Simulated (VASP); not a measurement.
# LaP2Ru2 (I4/mmm) in VASP: notebook

Runs on LaP2Ru2. Level: PBEsol. Tasks: single point.

Everything below comes from runs of VASP 6.6.1. Logs are shortened: lines on timing, memory, paths and dates and some standing lists are left out, and cuts for length are marked.

### Step 1. The cell of the first run

The structure is tetragonal, space group I4/mmm (No. 139). Conventional cell: a = 3.957 Å, b = 3.957 Å, c = 10.766 Å, α = 90.00°, β = 90.00°, γ = 90.00°. La (site symmetry 4/mmm) has 10 P at 3.20 to 3.82 Å and 8 Ru at 3.34 Å and 4 La at 3.96 Å within 4.2 Å. P (site symmetry 4mm) has 4 Ru at 2.28 Å within 3.0 Å. Within 3.0 Å of Ru (site symmetry -4m2) lie 4 P at 2.28 Å and 4 Ru at 2.80 Å.

### Step 2. Single point, PBEsol

Input file INCAR:

```
PREC     = Accurate       # precision mode
ENCUT    = 520            # plane-wave cutoff, eV
EDIFF    = 1E-7           # SCF threshold, eV
ISMEAR   = 0              # smearing method
SIGMA    = 0.1            # smearing width, eV
LREAL    = F              # projectors in reciprocal space
LASPH    = T              # aspherical terms in the spheres
NELM     = 60             # most SCF steps
ALGO     = Normal         # electronic algorithm
ISIF     = 2              # what is computed and relaxed
LWAVE    = F              # write WAVECAR
LCHARG   = F              # write CHGCAR
GGA      = PS             # functional
NBANDS   = 32             # bands
```

Input file KPOINTS:

```
Automatic mesh
0
Gamma
  9 9 9
```

Input file POSCAR:

```
LaP2Ru2
1.0
   -1.9785945949      1.9785945949      5.3827988811
    1.9785945949     -1.9785945949      5.3827988811
    1.9785945949      1.9785945949     -5.3827988811
La P Ru
1 2 2
Direct
    0.0000000000      0.0000000000      0.0000000000
    0.6450900000      0.6450900000      0.0000000000
    0.3549100000      0.3549100000      0.0000000000
    0.7500000000      0.2500000000      0.5000000000
    0.2500000000      0.7500000000      0.5000000000
```

Potentials or basis: VASP PAW PBE potentials, release 64 (La, P, Ru_pv).

Run with:

```console
$ cat potpaw_PBE.64/La/POTCAR potpaw_PBE.64/P/POTCAR potpaw_PBE.64/Ru_pv/POTCAR > POTCAR
$ mpirun -np 1 vasp_std > vasp.out
```

OUTCAR:

```text
PREC = Accurate
   ENCUT = 520
   EDIFF = 1E-7
   ISMEAR = 0
   LREAL = F
   LASPH = T
   NELM = 60
   ISIF = 2
   GGA = PS

 ion  position               nearest neighbor table
   1  0.000  0.000  0.000-   2 3.20   2 3.20   3 3.20   3 3.20   2 3.20   2 3.20   3 3.20   3 3.20
                             5 3.34   5 3.34   4 3.34   4 3.34   4 3.34   5 3.34   5 3.34   4 3.34
   2  0.645  0.645  0.000-   5 2.28   4 2.28   4 2.28   5 2.28   1 3.20   1 3.20   1 3.20   1 3.20

   3  0.355  0.355  0.000-   4 2.28   5 2.28   5 2.28   4 2.28   1 3.20   1 3.20   1 3.20   1 3.20

   4  0.750  0.250  0.500-   3 2.28   2 2.28   3 2.28   2 2.28   5 2.80   5 2.80   5 2.80   5 2.80
                             1 3.34   1 3.34   1 3.34   1 3.34
   5  0.250  0.750  0.500-   3 2.28   2 2.28   3 2.28   2 2.28   4 2.80   4 2.80   4 2.80   4 2.80
                             1 3.34   1 3.34   1 3.34   1 3.34

  LATTYP: Found a body centered tetragonal cell.
 ALAT       =     3.9571891898
 C/A-ratio  =     2.7205163175

  Lattice vectors:

 A1 = (  -1.9785945949,   1.9785945949,   5.3827988811)
 A2 = (   1.9785945949,  -1.9785945949,   5.3827988811)
 A3 = (   1.9785945949,   1.9785945949,  -5.3827988811)

Analysis of symmetry for initial positions (statically):
=====================================================================
 Subroutine PRICEL returns:
 Original cell was already a primitive cell.

 Routine SETGRP: Setting up the symmetry group for a
 body centered tetragonal supercell.

 Subroutine GETGRP returns: Found 16 space group operations
 (whereof 16 operations were pure point group operations)
 out of a pool of 16 trial point group operations.

The static configuration has the point symmetry D_4h.

Analysis of symmetry for dynamics (positions and initial velocities):
=====================================================================
 Subroutine PRICEL returns:
 Original cell was already a primitive cell.

 Routine SETGRP: Setting up the symmetry group for a
 body centered tetragonal supercell.

 Subroutine GETGRP returns: Found 16 space group operations
 (whereof 16 operations were pure point group operations)
 out of a pool of 16 trial point group operations.

The dynamic configuration has the point symmetry D_4h.

 Subroutine INISYM returns: Found 16 space group operations
 (whereof 16 operations are pure point group operations),
 and found     1 'primitive' translations

----------------------------------------------------------------------------------------

                                     Primitive cell

  volume of cell :      84.2911

  direct lattice vectors                    reciprocal lattice vectors
    -1.978594595  1.978594595  5.382798881     0.000000000  0.252704622  0.092888479
     1.978594595 -1.978594595  5.382798881     0.252704622  0.000000000  0.092888479
     1.978594595  1.978594595 -5.382798881     0.252704622  0.252704622  0.000000000

  length of vectors
     6.066646268  6.066646268  6.066646268     0.269235762  0.269235762  0.357378304

  position of ions in fractional coordinates (direct lattice)
     0.000000000  0.000000000  0.000000000
     0.645090000  0.645090000  0.000000000
     0.354910000  0.354910000  0.000000000
     0.750000000  0.250000000  0.500000000
     0.250000000  0.750000000  0.500000000

  ion indices of the primitive-cell ions
   primitive index   ion index
                 1           1
                 2           2
                 3           3
                 4           4
                 5           5

----------------------------------------------------------------------------------------

 KPOINTS: Automatic mesh

Automatic generation of k-mesh.
 Grid dimensions read from file:
 generate k-points for:    9    9    9

 Generating k-lattice:

  Cartesian coordinates                     Fractional coordinates (reciprocal lattice)
     0.000000000  0.028078291  0.010320942     0.111111111 -0.000000000  0.000000000
     0.028078291  0.000000000  0.010320942    -0.000000000  0.111111111  0.000000000
     0.028078291  0.028078291  0.000000000     0.000000000  0.000000000  0.111111111

  Length of vectors
     0.029915085  0.029915085  0.039708700

  Shift w.r.t. Gamma in fractional coordinates (k-lattice)
     0.000000000  0.000000000  0.000000000

 Subroutine IBZKPT returns following result:
 ===========================================

 Found     75 irreducible k-points:

 Following reciprocal coordinates:
            Coordinates               Weight
  0.000000  0.000000  0.000000      1.000000
  0.111111  0.000000 -0.000000      8.000000
  0.222222  0.000000 -0.000000      8.000000
  0.333333  0.000000  0.000000      8.000000
  0.444444  0.000000 -0.000000      8.000000
  0.111111  0.111111 -0.000000      8.000000
[... 16 lines left out ...]
 -0.333333  0.333333  0.000000      4.000000
  0.444444  0.444444 -0.000000      8.000000
 [... further k-points ...]
   k-points           NKPTS =     75   k-points in BZ     NKDIM =     75   number of bands    NBANDS=     32
   number of dos      NEDOS =    301   number of ions     NIONS =      5
   total plane-waves  NPLWV = 110592
   dimension x,y,z NGX =    48 NGY =   48 NGZ =   48
   dimension x,y,z NGXF=    96 NGYF=   96 NGZF=   96
   ions per type =               1   2   2
   NGX,Y,Z   is equivalent  to a cutoff of  13.15, 13.15, 13.15 a.u.
   NGXF,Y,Z  is equivalent  to a cutoff of  26.31, 26.31, 26.31 a.u.
 SYSTEM =  unknown system
   PREC   = accura    normal or accurate (medium, high low for compatibility)
   ISTART =      0    job   : 0-new  1-cont  2-samecut
   ICHARG =      2    charge: 1-file 2-atom 10-const
   ISPIN  =      1    spin polarized calculation?
   LNONCOLLINEAR =      F non collinear calculations
   LSORBIT =      F    spin-orbit coupling
   LASPH  =      T    aspherical Exc in radial PAW
   ENCUT  =  520.0 eV  38.22 Ry    6.18 a.u.  11.28 11.28 11.28*2*pi/ulx,y,z
   NELM   =     60;   NELMIN=  2; NELMDL= -5     # of ELM steps
   EDIFF  = 0.1E-06   stopping-criterion for ELM
   LREAL  =      F    real-space projection
   EDIFFG = 0.1E-05   stopping-criterion for IOM
   NSW    =      0    number of steps for IOM
   IBRION =     -1    ionic relax: 0-MD 1-quasi-New 2-CG
   NFREE  =      0    steps in history (QN), initial steepest desc. (CG)
   ISIF   =      2    stress and relaxation
   ISYM   =      2    0-nonsym 1-usesym 2-fastsym
   POTIM  = 0.5000    time-step for ionic-motion
   TEBEG  =    0.0;   TEEND  =   0.0 temperature during run
   PSTRESS=    0.0 pullay stress
   NELECT =      49.0000    total number of electrons
   NUPDOWN=      -1.0000    fix difference up-down
   EMIN   =  10.00;   EMAX   =-10.00  energy-range for DOS
   EFERMI =   0.00;   METHOD = LEGACY
   ISMEAR =     0;   SIGMA  =   0.10  broadening in eV -4-tet -1-fermi 0-gaus
   EFERMI_NEDOS =   21; number of points for ismear=-14 and -15
   IALGO  =     38    algorithm
   IMIX   =      4    mixing-type and parameters
     AMIX     =   0.40;   BMIX     =  1.00
     AMIX_MAG =   1.60;   BMIX_MAG =  1.00
  volume/ion in A,a.u.               =      16.86       113.76
  Fermi-wavevector in a.u.,A,eV,Ry     =   1.366301  2.581934 25.399048  1.866777
  Thomas-Fermi vector in A             =   2.492453
   LORBIT       =      0    0 simple, 1 ext, 2 COOP (PROOUT), +10 PAW based schemes
   GGA     = PS    functional components
   LHFCALC =     F    Hartree Fock is set to
   AEXX    =    0.0000 exact exchange contribution
   IVDW    =     0    specifies the selected vdW correction
   LEPSILON=     F    determine dielectric tensor
   LRPA    =     F    only Hartree local field effects (RPA)
 non-spin polarized calculation
 Gauss-broadening in eV      SIGMA  =   0.10
  energy-cutoff  :      520.00
  volume of cell :       84.29
 maximum number of plane-waves:      2296
 NGX is ok and might be reduce to    48
   NGX = 23   NGY = 23   NGZ = 23

 number of electron      48.9999999 magnetization

 Free energy of the ion-electron system (eV)
  ---------------------------------------------------
  ext. energy  EPLUGINS =         0.00000000
  ---------------------------------------------------
  free energy    TOTEN  =       -42.58045866 eV

  energy without entropy =      -42.56790498  energy(sigma->0) =      -42.57418182

 E-fermi :  11.0445     XC(G=0): -12.0497

 val. band max:       11.0399611722   @ k =  -0.3333   0.3333   0.0000
 cond. band min:      11.0700692874   @ k =   0.2222   0.1111   0.1111
 fundamental gap:      0.0301081152
 Fermi energy:        11.0444827919

 k-point     1 :       0.0000    0.0000    0.0000
  band No.  band energies     occupation
      1     -32.0118      2.00000
      2     -32.0118      2.00000
      3     -31.6586      2.00000
      4     -31.6449      2.00000
      5     -31.6449      2.00000
      6     -31.5612      2.00000
[... 24 lines left out ...]
     31      13.5183      0.00000
     32      13.6386      0.00000

 k-point     2 :       0.1111    0.0000   -0.0000
  band No.  band energies     occupation
      1     -32.0024      2.00000
      2     -32.0009      2.00000
      3     -31.6578      2.00000
      4     -31.6562      2.00000
      5     -31.6555      2.00000
      6     -31.5640      2.00000
[... 24 lines left out ...]
     31      13.5081      0.00000
     32      13.6181      0.00000

 k-point     3 :       0.2222    0.0000   -0.0000
  band No.  band energies     occupation
      1     -31.9747      2.00000
      2     -31.9696      2.00000
      3     -31.6940      2.00000
      4     -31.6887      2.00000
      5     -31.6467      2.00000
      6     -31.5721      2.00000
[... 24 lines left out ...]
     31      13.4940      0.00000
     32      13.5907      0.00000

 k-point     4 :       0.3333    0.0000    0.0000
  band No.  band energies     occupation
      1     -31.9308      2.00000
      2     -31.9215      2.00000
      3     -31.7478      2.00000
      4     -31.7381      2.00000
      5     -31.6333      2.00000
      6     -31.5846      2.00000
[... 24 lines left out ...]
     31      13.5307      0.00000
     32      13.5912      0.00000

 k-point     5 :       0.4444    0.0000   -0.0000
  band No.  band energies     occupation
      1     -31.8742      2.00000
      2     -31.8620      2.00000
      3     -31.8107      2.00000
      4     -31.7984      2.00000
      5     -31.6171      2.00000
      6     -31.6002      2.00000
[... 584 lines left out ...]
     31      13.4708      0.00000
     32      13.5351      0.00000

 k-point    22 :      -0.4444    0.3333    0.0000
  band No.  band energies     occupation
      1     -32.0540      2.00000
      2     -32.0230      2.00000
      3     -31.6544      2.00000
      4     -31.6220      2.00000
      5     -31.6118      2.00000
      6     -31.6033      2.00000
[... 24 lines left out ...]
     31      13.4598      0.00000
     32      13.5497      0.00000

 k-point    23 :      -0.3333    0.3333    0.0000
  band No.  band energies     occupation
      1     -32.0583      2.00000
      2     -31.9687      2.00000
      3     -31.7081      2.00000
      4     -31.6200      2.00000
      5     -31.6149      2.00000
      6     -31.5955      2.00000
[... 24 lines left out ...]
     31      13.4226      0.00000
     32      13.5203      0.00000

 k-point    24 :       0.4444    0.4444   -0.0000
  band No.  band energies     occupation
      1     -32.0719      2.00000
      2     -32.0611      2.00000
      3     -31.6169      2.00000
      4     -31.6089      2.00000
      5     -31.6068      2.00000
      6     -31.6046      2.00000
[... 24 lines left out ...]
     31      13.5030      0.00000
     32      13.5207      0.00000

 [... further k-points ...]
[... 5 lines left out ...]
  --------------------------------------------------------------------------------------
  -------------------------------------------------------------------------------------
  Total        3.6944072      3.6944072      2.0266674      0.0000000      0.0000000      0.0000000
  in kB       70.2220594     70.2220594     38.5222178      0.0000000      0.0000000      0.0000000
  external PRESSURE =      59.6554455 kB  Pullay stress =       0.0000000 kB

 VOLUME and BASIS-vectors are now :
 -----------------------------------------------------------------------------
  energy-cutoff  :      520.00
  volume of cell :       84.29
      direct lattice vectors                 reciprocal lattice vectors
    -1.978594595  1.978594595  5.382798881     0.000000000  0.252704622  0.092888479
     1.978594595 -1.978594595  5.382798881     0.252704622  0.000000000  0.092888479
     1.978594595  1.978594595 -5.382798881     0.252704622  0.252704622  0.000000000

 POSITION                                       TOTAL-FORCE (eV/Angst)
 -----------------------------------------------------------------------------------
      0.00000      0.00000      0.00000         0.000000      0.000000     -0.000000
      0.00000      0.00000      6.94478        -0.000000     -0.000000     -0.876428
      0.00000      0.00000      3.82082        -0.000000     -0.000000      0.876428
     -0.00000      1.97859      2.69140         0.000000      0.000000     -0.000000
      1.97859     -0.00000      2.69140         0.000000      0.000000     -0.000000
 -----------------------------------------------------------------------------------
    total drift:                                0.000000     -0.000000      0.000000

  FREE ENERGIE OF THE ION-ELECTRON SYSTEM (eV)
  ---------------------------------------------------
  free  energy   TOTEN  =       -42.5804586617 eV

  energy  without entropy=      -42.5679049755  energy(sigma->0) =      -42.57418182
```

Run time: 4.7 min. Hardware: 1 thread of AMD EPYC 9R45 (Zen 5), shared host; peak memory 0.45 GiB.

What came out:

| Property | Result |
| --- | --- |
| Free energy | -42.5805 eV |
| Pressure | 6.0 GPa |
| Largest force | 0.876 eV/Å |
| Band gap on the k mesh | zero (an odd number of electrons rules out a gap without spin polarisation) |

Forces on the atoms (eV/Å):
```
La   0.000  0.000  0.000
P    0.000  0.000 -0.876
P    0.000  0.000  0.876
Ru   0.000  0.000  0.000
Ru   0.000  0.000  0.000
```

Stress tensor (GPa, compression positive):
```
7.02 0.00 0.00
0.00 7.02 0.00
0.00 0.00 3.85
```

Caveat: the cell stands under pressure; the PAW data sets were made with another functional, which shifts forces and pressure a little; spin-orbit coupling is left out, which moves the levels of the heavy elements.

### Step 3. Single point, PBEsol

This run uses another cell than the first one, of 17.39 Å³/atom.

Input file INCAR:

```
SYSTEM = LaP2Ru2
ALGO = Normal
EDIFF = 1E-6
ENCUT = 520
GGA = PS
ISIF = 2
ISMEAR = 0
LASPH = .TRUE.
LCHARG = .FALSE.
LREAL = .FALSE.
LWAVE = .FALSE.
NBANDS = 32
NELM = 60
PREC = Accurate
SIGMA = 0.1
```

Input file KPOINTS:

```
k-points
0
G
  9 9 9
  0 0 0
```

POSCAR, as its differences from that of step 2:

```diff
@@ -2,5 +2,5 @@
 1.0
-   -1.9785945949      1.9785945949      5.3827988811
-    1.9785945949     -1.9785945949      5.3827988811
-    1.9785945949      1.9785945949     -5.3827988811
+   -1.9992064386      1.9992064386      5.4388737383
+    1.9992064386     -1.9992064386      5.4388737383
+    1.9992064386      1.9992064386     -5.4388737383
 La P Ru
```

Potentials or basis: VASP PAW PBE potentials, release 64 (La, P, Ru_pv).

Run with:

```console
$ cat potpaw_PBE.64/La/POTCAR potpaw_PBE.64/P/POTCAR potpaw_PBE.64/Ru_pv/POTCAR > POTCAR
$ mpirun -np 1 vasp_std > vasp.out
```

Run time: 5 min. Hardware: 1 thread of AMD EPYC 9R45 (Zen 5), shared host; peak memory 0.45 GiB.

The run converged. Its results:

```
Free energy            : -42.6300 eV
Pressure               : 0.0 GPa
Largest force          : 0.429 eV/Å
Band gap on the k mesh : zero (an odd number of electrons rules out a gap without spin polarisation)
```

Forces in eV/Å, atoms in the order of the input:
```
La   0.000  0.000  0.000
P    0.000  0.000 -0.429
P    0.000  0.000  0.429
Ru   0.000  0.000  0.000
Ru   0.000  0.000  0.000
```

Stress tensor (GPa, compression positive):
```
 0.47  0.00  0.00
 0.00  0.47  0.00
 0.00  0.00 -0.82
```

Levels at points of the mesh, in eV from the Fermi level:
```
           k point  band 23  band 24  band 25  band 26  band 27  band 28
(0.00, 0.00, 0.00)    -0.70    -0.70    -0.38     1.24     1.63     1.63
```

Caveat: the PAW data sets were made with another functional, which shifts forces and pressure a little; spin-orbit coupling is left out, which moves the levels of the heavy elements.

(Continued in part 2 of 2.)
